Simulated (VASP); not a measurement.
# ZrPbO3 under strain, part 2 of 4

Aim: follow the gap and pressure of ZrPbO3 through compression, expansion and shear. All runs use LDA. Left out of this account: 1 further run (self-consistent run: a reference on another mesh). The start is a computed cell from the Materials Project.

VASP 6.6.1; LDA; plane waves and PAW (Zr_sv, Pb_d, O).

Still holding for the runs below: Spin-orbit coupling is off here; with elements this heavy it splits and shifts levels by tenths of an eV or more.

So far, least gap on mesh and path (eV): step 2 (bands, cell as listed) 2.17.

### Step 3. Bands, volume times 1.04

The cell is expanded evenly, with fractional positions held.

INCAR

```
SYSTEM = ZrPbO3
PREC = Accurate
ENCUT = 520
EDIFF = 1E-06
NELM = 100
ISMEAR = -1
SIGMA = 0.05
LREAL = .FALSE.
ALGO = Normal
GGA = CA
NBANDS = 37
LASPH = .TRUE.
LORBIT = 11
LWAVE = .FALSE.
LCHARG = .FALSE.
KPAR = 4
```

POSCAR

```
ZrPbO3
1.0
    4.2643200490      0.0000000000      0.0000000000
    0.0000000000      4.2643200490      0.0000000000
    0.0000000000      0.0000000000      4.2643200490
Zr Pb O
1 1 3
Direct
    0.0000000000      0.0000000000      0.0000000000
    0.5000000000      0.5000000000      0.5000000000
    0.5000000000      0.0000000000      0.0000000000
    0.0000000000      0.0000000000      0.5000000000
    0.0000000000      0.5000000000      0.0000000000
```

KPOINTS

```
Automatic mesh
0
Gamma
6 6 6
0 0 0
```

KPOINTS_OPT

```
Line mode
16
Line-mode
Reciprocal
  0.00000000   0.00000000   0.00000000 GAMMA
  0.00000000   0.50000000   0.00000000 X

  0.00000000   0.50000000   0.00000000 X
  0.50000000   0.50000000   0.00000000 M

  0.50000000   0.50000000   0.00000000 M
  0.00000000   0.00000000   0.00000000 GAMMA

  0.00000000   0.00000000   0.00000000 GAMMA
  0.50000000   0.50000000   0.50000000 R

  0.50000000   0.50000000   0.50000000 R
  0.00000000   0.50000000   0.00000000 X

  0.50000000   0.50000000   0.00000000 M
  0.50000000   0.50000000   0.50000000 R
```

Potentials, in the order of the species: Zr_sv, Pb_d and O (LDA family, release 64).

Started as:

```console
> mpirun -np 4 vasp_std
```

Output:

```text
[... set-up lines as in an earlier step ...]
 entering main loop
       N       E                     dE             d eps       ncg     rms          rms(c)
DAV:   1     0.491945945101E+03    0.49195E+03   -0.21561E+04  1480   0.134E+03
DAV:   2     0.371694904222E+01   -0.48823E+03   -0.44505E+03  1621   0.390E+02
DAV:   3    -0.485620681585E+02   -0.52279E+02   -0.50773E+02  1730   0.134E+02
DAV:   4    -0.512454370641E+02   -0.26834E+01   -0.26672E+01  2356   0.271E+01
DAV:   5    -0.513144352095E+02   -0.68998E-01   -0.68899E-01  1957   0.376E+00    0.262E+01
DAV:   6    -0.433657755459E+02    0.79487E+01   -0.27630E+01  1935   0.319E+01    0.987E+00
DAV:   7    -0.429081900403E+02    0.45759E+00   -0.29351E+00  1775   0.961E+00    0.843E+00
DAV:   8    -0.428358637630E+02    0.72326E-01   -0.11251E+00  1871   0.960E+00    0.613E+00
DAV:   9    -0.427438535941E+02    0.92010E-01   -0.17037E-01  1804   0.317E+00    0.457E-01
DAV:  10    -0.427452678344E+02   -0.14142E-02   -0.22245E-02  2095   0.110E+00    0.756E-01
DAV:  11    -0.427437238201E+02    0.15440E-02   -0.68491E-03  1927   0.654E-01    0.148E-01
DAV:  12    -0.427436784408E+02    0.45379E-04   -0.24332E-04  1808   0.959E-02    0.138E-02
DAV:  13    -0.427436789714E+02   -0.53069E-06   -0.74444E-06  2110   0.237E-02
   1 F= -.42743679E+02 E0= -.42743679E+02  d E =-.170766E-09
 Start KPOINTS_OPT (optional k-point list driver)
k-point batch [1-20\96]
       N       E                     dE             ncg
DAV:   1     0.350194742038E+04   -0.85550E+04     1496
DAV:   2    -0.579891610381E+04   -0.93009E+04     1592
DAV:   3    -0.681740736336E+04   -0.10185E+04     1708
DAV:   4    -0.687592418857E+04   -0.58517E+02     2315
DAV:   5    -0.687746060606E+04   -0.15364E+01     1956
DAV:   6    -0.687750247751E+04   -0.41871E-01     2072
DAV:   7    -0.687750323776E+04   -0.76026E-03     1912
DAV:   8    -0.687750325057E+04   -0.12808E-04     1864
DAV:   9    -0.687750325078E+04   -0.20882E-06     1234
[...]
k-point batch [81-96\96]
       N       E                     dE             ncg
DAV:   1     0.666198654726E+04   -0.21441E+05     1184
DAV:   2    -0.868032635092E+03   -0.75300E+04     1270
DAV:   3    -0.172185251954E+04   -0.85382E+03     1453
DAV:   4    -0.177662668757E+04   -0.54774E+02     1871
DAV:   5    -0.177771070662E+04   -0.10840E+01     1559
DAV:   6    -0.177774089420E+04   -0.30188E-01     1680
DAV:   7    -0.177774135853E+04   -0.46432E-03     1587
DAV:   8    -0.177774136880E+04   -0.10273E-04     1553
DAV:   9    -0.177774136896E+04   -0.16193E-06      976
```

Elapsed: 89 s, on 4 MPI ranks of AMD EPYC 7R43, shared host; peak memory 0.78 GiB.

OUTCAR, selected parts (step 3):

```text
  LATTYP: Found a simple cubic cell.
 ALAT       =     4.2643200490

The static configuration has the point symmetry O_h .

 Found     20 irreducible k-points:

   ENCUT  =  520.0 eV  38.22 Ry    6.18 a.u.   7.93  7.93  7.93*2*pi/ulx,y,z

   NELECT =      44.0000    total number of electrons

 E-fermi :   5.5097

 k-point     1 :       0.0000    0.0000    0.0000
  band No.  band energies     occupation
    ...
     18       3.5242      2.00000
     19       3.5242      2.00000
     20       3.9184      2.00000
     21       3.9184      2.00000
     22       3.9184      2.00000
     23       7.8097      0.00000
     24       7.8097      0.00000
     25       7.8097      0.00000
     26      10.1980      0.00000
     27      10.1980      0.00000
    ...

 k-point     2 :       0.1667    0.0000    0.0000
  band No.  band energies     occupation
    ...
     18       3.3399      2.00000
     19       3.4307      2.00000
     20       3.4639      2.00000
     21       3.8819      2.00000
     22       3.8819      2.00000
     23       7.8214      0.00000
     24       8.2712      0.00000
     25       8.2712      0.00000
     26       9.0332      0.00000
     27      10.0833      0.00000
    ...

  Total       -7.5071803     -7.5071803     -7.5071803      0.0000000      0.0000000     -0.0000000
  in kB     -155.1093759   -155.1093759   -155.1093759      0.0000000      0.0000000     -0.0000000
  external PRESSURE =    -155.1093759 kB  Pullay stress =       0.0000000 kB

  energy-cutoff  :      520.00
  volume of cell :       77.54
      direct lattice vectors                 reciprocal lattice vectors
     4.264320049  0.000000000  0.000000000     0.234503974  0.000000000  0.000000000
     0.000000000  4.264320049  0.000000000     0.000000000  0.234503974  0.000000000
     0.000000000  0.000000000  4.264320049     0.000000000  0.000000000  0.234503974

 POSITION                                       TOTAL-FORCE (eV/Angst)
 -----------------------------------------------------------------------------------
      0.00000      0.00000      0.00000         0.000000      0.000000      0.000000
      2.13216      2.13216      2.13216         0.000000      0.000000      0.000000
      2.13216      0.00000      0.00000         0.000000      0.000000      0.000000
      0.00000      0.00000      2.13216         0.000000      0.000000      0.000000
      0.00000      2.13216      0.00000         0.000000      0.000000      0.000000
 -----------------------------------------------------------------------------------
    total drift:                                0.000000      0.000000     -0.000000

  FREE ENERGIE OF THE ION-ELECTRON SYSTEM (eV)
  ---------------------------------------------------
  free  energy   TOTEN  =       -42.7436789714 eV

  energy  without entropy=      -42.7436789713  energy(sigma->0) =      -42.74367897

 total charge
# of ion       s       p       d       tot
------------------------------------------
    1        2.189   6.066   1.351   9.607
    2        1.508   0.310   9.836  11.654
    3        1.555   3.400   0.000   4.955
    4        1.555   3.400   0.000   4.955
    5        1.555   3.400   0.000   4.955
--------------------------------------------------
tot          8.363  16.575  11.187  36.125

[... 4 parts as in an earlier step ...]

[... 6 further parts left out ...]
```

Numbers from this step:

* free energy (TOTEN): -42.74 eV
* Fermi energy: 5.510 eV
* pressure: -15.51 GPa
* least gap on mesh and path: 2.055 eV
* least direct gap on mesh and path: 2.279 eV
* least direct gap at k: 0, 0.5, 0

The electronic bands at the labelled points (eV, zero at the valence-band top; v1 is the highest filled band, c1 the lowest empty one):

| point | v4 | v3 | v2 | v1 | c1 | c2 | c3 | c4 |
| --- | --- | --- | --- | --- | --- | --- | --- | --- |
| Γ | -0.91 | -0.51 | -0.51 | -0.51 | 3.38 | 3.38 | 3.38 | 5.77 |
| 0.47 of the way | -1.06 | -1.01 | -0.55 | -0.55 | 3.40 | 3.91 | 4.16 | 4.16 |
| X | -1.14 | -0.52 | -0.52 | -0.22 | 2.06 | 3.43 | 4.59 | 4.59 |
| 0.47 of the way | -1.58 | -0.84 | -0.79 | -0.44 | 2.98 | 4.29 | 4.32 | 4.36 |
| M | -1.90 | -1.73 | -0.96 | 0.00 | 3.90 | 3.98 | 3.98 | 5.34 |
| 0.47 of the way | -1.53 | -0.78 | -0.68 | -0.54 | 3.39 | 4.21 | 4.49 | 4.51 |
| Γ | -0.91 | -0.51 | -0.51 | -0.51 | 3.38 | 3.38 | 3.38 | 5.77 |
| 0.53 of the way | -1.48 | -0.66 | -0.66 | -0.44 | 2.78 | 4.74 | 4.74 | 5.23 |
| R | -3.51 | -0.02 | -0.02 | -0.02 | 5.09 | 5.09 | 5.09 | 6.51 |
| 0.53 of the way | -1.79 | -0.77 | -0.64 | -0.40 | 3.34 | 3.70 | 5.04 | 5.07 |
| X | -1.14 | -0.52 | -0.52 | -0.22 | 2.06 | 3.43 | 4.59 | 4.59 |
| jump to M | -1.90 | -1.73 | -0.96 | 0.00 | 3.90 | 3.98 | 3.98 | 5.34 |
| 0.53 of the way | -2.52 | -0.44 | -0.44 | -0.01 | 4.35 | 4.35 | 4.67 | 5.97 |
| R | -3.51 | -0.02 | -0.02 | -0.02 | 5.09 | 5.09 | 5.09 | 6.51 |

Of the projections kept (Zr, Pb, O), the largest for each band there; the rest of the weight can lie on other orbitals:

```csv
point,v4,v3,v2,v1,c1,c2,c3,c4
Γ,O 1.00,O 0.95,O 0.95,O 0.95,Zr 0.99,Zr 0.99,Zr 0.99,Pb 0.69
X,O 0.98,O 0.96,O 0.96,O 0.81,Pb 0.78,Zr 1.00,Pb 0.40,Pb 0.40
M,O 0.80,O 0.56,O 0.91,O 1.00,Pb 1.00,Pb 0.52,Pb 0.52,Zr 0.77
Γ,O 1.00,O 0.95,O 0.95,O 0.95,Zr 0.99,Zr 0.99,Zr 0.99,Pb 0.69
R,O 0.77,O 1.00,O 1.00,O 1.00,Pb 0.58,Pb 0.58,Pb 0.58,Zr 0.75
X,O 0.98,O 0.96,O 0.96,O 0.81,Pb 0.78,Zr 1.00,Pb 0.40,Pb 0.40
```

The gap is 2.06 eV, indirect, from M to X. That is -0.11 eV from the cell as listed. The pressure is -15.51 GPa.

### Step 4. Bands, volume times 1.08

The cell is expanded evenly, with fractional positions held.

INCAR is that of step 3.

POSCAR, as its differences from that of step 3:

```diff
@@ -2,5 +2,5 @@
 1.0
-    4.2643200490      0.0000000000      0.0000000000
-    0.0000000000      4.2643200490      0.0000000000
-    0.0000000000      0.0000000000      4.2643200490
+    4.3183045147      0.0000000000      0.0000000000
+    0.0000000000      4.3183045147      0.0000000000
+    0.0000000000      0.0000000000      4.3183045147
 Zr Pb O
```

KPOINTS is that of step 3.

KPOINTS_OPT is that of step 3.

Started as:

```console
> mpirun -np 4 vasp_std
```

Output:

```text
[... set-up lines as in an earlier step ...]
 entering main loop
       N       E                     dE             d eps       ncg     rms          rms(c)
DAV:   1     0.490072796898E+03    0.49007E+03   -0.21616E+04  1488   0.133E+03
DAV:   2     0.530976895041E+01   -0.48476E+03   -0.44172E+03  1573   0.389E+02
DAV:   3    -0.481490585778E+02   -0.53459E+02   -0.51664E+02  1783   0.136E+02
DAV:   4    -0.510721107363E+02   -0.29231E+01   -0.29002E+01  2353   0.281E+01
DAV:   5    -0.511690046896E+02   -0.96894E-01   -0.96764E-01  2013   0.419E+00    0.246E+01
DAV:   6    -0.431391366210E+02    0.80299E+01   -0.29134E+01  1899   0.316E+01    0.958E+00
DAV:   7    -0.426021982870E+02    0.53694E+00   -0.31679E+00  1726   0.979E+00    0.782E+00
DAV:   8    -0.425201696959E+02    0.82029E-01   -0.12180E+00  1886   0.102E+01    0.579E+00
DAV:   9    -0.424225131951E+02    0.97657E-01   -0.17566E-01  1746   0.318E+00    0.554E-01
DAV:  10    -0.424247035000E+02   -0.21903E-02   -0.31013E-02  1961   0.123E+00    0.881E-01
DAV:  11    -0.424221761001E+02    0.25274E-02   -0.11515E-02  1814   0.780E-01    0.194E-01
DAV:  12    -0.424220918756E+02    0.84225E-04   -0.39300E-04  1903   0.115E-01    0.488E-02
DAV:  13    -0.424220872692E+02    0.46063E-05   -0.28526E-05  1949   0.507E-02    0.839E-03
DAV:  14    -0.424220871471E+02    0.12211E-06   -0.15809E-06  1450   0.901E-03
   1 F= -.42422087E+02 E0= -.42422087E+02  d E =-.479163E-09
 Start KPOINTS_OPT (optional k-point list driver)
k-point batch [1-20\96]
       N       E                     dE             ncg
DAV:   1     0.309704244928E+04   -0.90684E+04     1488
DAV:   2    -0.614604655701E+04   -0.92431E+04     1621
DAV:   3    -0.714894171924E+04   -0.10029E+04     1721
DAV:   4    -0.720407478630E+04   -0.55133E+02     2310
DAV:   5    -0.720595371703E+04   -0.18789E+01     1928
DAV:   6    -0.720601242892E+04   -0.58712E-01     2066
DAV:   7    -0.720601381231E+04   -0.13834E-02     1923
DAV:   8    -0.720601383483E+04   -0.22519E-04     1994
DAV:   9    -0.720601383508E+04   -0.24904E-06     1213
[...]
k-point batch [81-96\96]
       N       E                     dE             ncg
DAV:   1     0.649173855412E+04   -0.21899E+05     1184
DAV:   2    -0.966803056091E+03   -0.74585E+04     1255
DAV:   3    -0.180477742475E+04   -0.83797E+03     1456
DAV:   4    -0.185530292258E+04   -0.50525E+02     1862
DAV:   5    -0.185645208254E+04   -0.11492E+01     1592
DAV:   6    -0.185647801279E+04   -0.25930E-01     1676
DAV:   7    -0.185647848381E+04   -0.47102E-03     1630
DAV:   8    -0.185647849405E+04   -0.10231E-04     1567
DAV:   9    -0.185647849420E+04   -0.15129E-06      967
```

Elapsed: 87 s, on 4 MPI ranks; peak memory 0.78 GiB.

From OUTCAR (step 4):

```text
  LATTYP: Found a simple cubic cell.
 ALAT       =     4.3183045147

The static configuration has the point symmetry O_h .

 Found     20 irreducible k-points:

   ENCUT  =  520.0 eV  38.22 Ry    6.18 a.u.   8.03  8.03  8.03*2*pi/ulx,y,z

   NELECT =      44.0000    total number of electrons

 E-fermi :   5.1073

 k-point     1 :       0.0000    0.0000    0.0000
  band No.  band energies     occupation
    ...
     18       3.2443      2.00000
     19       3.2443      2.00000
     20       3.5496      2.00000
     21       3.5496      2.00000
     22       3.5496      2.00000
     23       7.3591      0.00000
     24       7.3591      0.00000
     25       7.3591      0.00000
     26       9.6033      0.00000
     27       9.6033      0.00000
    ...

 k-point     2 :       0.1667    0.0000    0.0000
  band No.  band energies     occupation
    ...
     18       3.0571      2.00000
     19       3.1052      2.00000
     20       3.1862      2.00000
     21       3.5179      2.00000
     22       3.5179      2.00000
     23       7.3708      0.00000
     24       7.7952      0.00000
     25       7.7952      0.00000
     26       8.4869      0.00000
     27       9.4962      0.00000
    ...

  Total       -9.6744709     -9.6744709     -9.6744709     -0.0000000     -0.0000000      0.0000000
  in kB     -192.4854959   -192.4854959   -192.4854959     -0.0000000     -0.0000000      0.0000000
  external PRESSURE =    -192.4854959 kB  Pullay stress =       0.0000000 kB

  energy-cutoff  :      520.00
  volume of cell :       80.53
      direct lattice vectors                 reciprocal lattice vectors
     4.318304515  0.000000000  0.000000000     0.231572367  0.000000000  0.000000000
     0.000000000  4.318304515  0.000000000     0.000000000  0.231572367  0.000000000
     0.000000000  0.000000000  4.318304515     0.000000000  0.000000000  0.231572367

 POSITION                                       TOTAL-FORCE (eV/Angst)
 -----------------------------------------------------------------------------------
      0.00000      0.00000      0.00000         0.000000      0.000000      0.000000
      2.15915      2.15915      2.15915         0.000000      0.000000      0.000000
      2.15915      0.00000      0.00000         0.000000      0.000000      0.000000
      0.00000      0.00000      2.15915         0.000000      0.000000      0.000000
      0.00000      2.15915      0.00000         0.000000      0.000000      0.000000
 -----------------------------------------------------------------------------------
    total drift:                                0.000000      0.000000     -0.000000

  FREE ENERGIE OF THE ION-ELECTRON SYSTEM (eV)
  ---------------------------------------------------
  free  energy   TOTEN  =       -42.4220871471 eV

  energy  without entropy=      -42.4220871466  energy(sigma->0) =      -42.42208715

 total charge
# of ion       s       p       d       tot
------------------------------------------
    1        2.181   6.053   1.308   9.542
    2        1.506   0.301   9.834  11.640
    3        1.554   3.382   0.000   4.936
    4        1.554   3.382   0.000   4.936
    5        1.554   3.382   0.000   4.936
--------------------------------------------------
tot          8.348  16.501  11.141  35.991

[... 4 parts as in an earlier step ...]

[... 6 further parts left out ...]
```

This step gave:

```
SCF cycles                        : 14
free energy (TOTEN)               : -42.42 eV
Fermi energy                      : 5.107 eV
pressure                          : -19.25 GPa
least gap on mesh and path        : 1.952 eV
least direct gap on mesh and path : 2.245 eV
least direct gap at k             : 0.5, 0, 0
```

The electronic bands at the labelled points (eV, zero at the valence-band top; v1 is the highest filled band, c1 the lowest empty one):

```
          point     v4     v3     v2     v1    c1    c2    c3    c4
              Γ  -0.85  -0.55  -0.55  -0.55  3.26  3.26  3.26  5.51
0.47 of the way  -1.05  -0.96  -0.58  -0.58  3.28  3.72  4.00  4.00
              X  -1.08  -0.53  -0.53  -0.29  1.95  3.31  4.40  4.40
0.47 of the way  -1.51  -0.87  -0.83  -0.43  2.84  4.12  4.13  4.18
              M  -1.82  -1.76  -1.02   0.00  3.76  3.81  3.81  5.11
0.47 of the way  -1.45  -0.83  -0.70  -0.51  3.23  4.05  4.30  4.33
              Γ  -0.85  -0.55  -0.55  -0.55  3.26  3.26  3.26  5.51
0.53 of the way  -1.49  -0.63  -0.63  -0.41  2.67  4.54  4.54  5.01
              R  -3.48  -0.01  -0.01  -0.01  4.87  4.87  4.87  6.20
0.47 of the way  -2.09  -0.58  -0.51  -0.28  3.45  3.58  4.88  5.11
              X  -1.08  -0.53  -0.53  -0.29  1.95  3.31  4.40  4.40
      jump to M  -1.82  -1.76  -1.02   0.00  3.76  3.81  3.81  5.11
0.47 of the way  -2.25  -0.55  -0.55  -0.01  4.06  4.06  4.36  5.59
              R  -3.48  -0.01  -0.01  -0.01  4.87  4.87  4.87  6.20
```

Of the projections kept (Zr, Pb, O), the largest for each band there; the rest of the weight can lie on other orbitals:

| point | v4 | v3 | v2 | v1 | c1 | c2 | c3 | c4 |
| --- | --- | --- | --- | --- | --- | --- | --- | --- |
| Γ | O 1.00 | O 0.95 | O 0.95 | O 0.95 | Zr 0.99 | Zr 0.99 | Zr 0.99 | Pb 0.69 |
| X | O 0.98 | O 0.97 | O 0.97 | O 0.82 | Pb 0.78 | Zr 1.00 | Pb 0.39 | Pb 0.39 |
| M | O 0.81 | O 0.58 | O 0.91 | O 1.00 | Pb 1.00 | Pb 0.52 | Pb 0.52 | Zr 0.77 |
| Γ | O 1.00 | O 0.95 | O 0.95 | O 0.95 | Zr 0.99 | Zr 0.99 | Zr 0.99 | Pb 0.69 |
| R | O 0.77 | O 1.00 | O 1.00 | O 1.00 | Pb 0.59 | Pb 0.59 | Pb 0.59 | Zr 0.75 |
| X | O 0.98 | O 0.97 | O 0.97 | O 0.82 | Pb 0.78 | Zr 1.00 | Pb 0.39 | Pb 0.39 |

The gap is 1.95 eV, indirect, from M to X. That is -0.21 eV from the cell as listed. The pressure is -19.25 GPa.

(Continued in part 3 of 4.)

[Lines on the potential files, build, host, timing and source positions are cut from VASP's logs without a mark.]

[Logs are printed without paths, hosts, clocks, repeated set-up lines and the standing remarks that a program may print on its own settings, such as how far it seeks lower states.]

[Hosts, paths, dates, database ids (printed as entryN), source tags and the programs' standing remarks are cut or masked in the printed files.]

[A measured line is paired with the nearest computed mode of its activity, which favours agreement.]

[In band tables of VASP the shares of atoms and orbitals are scaled to a sum of 1 inside the atoms' spheres.]
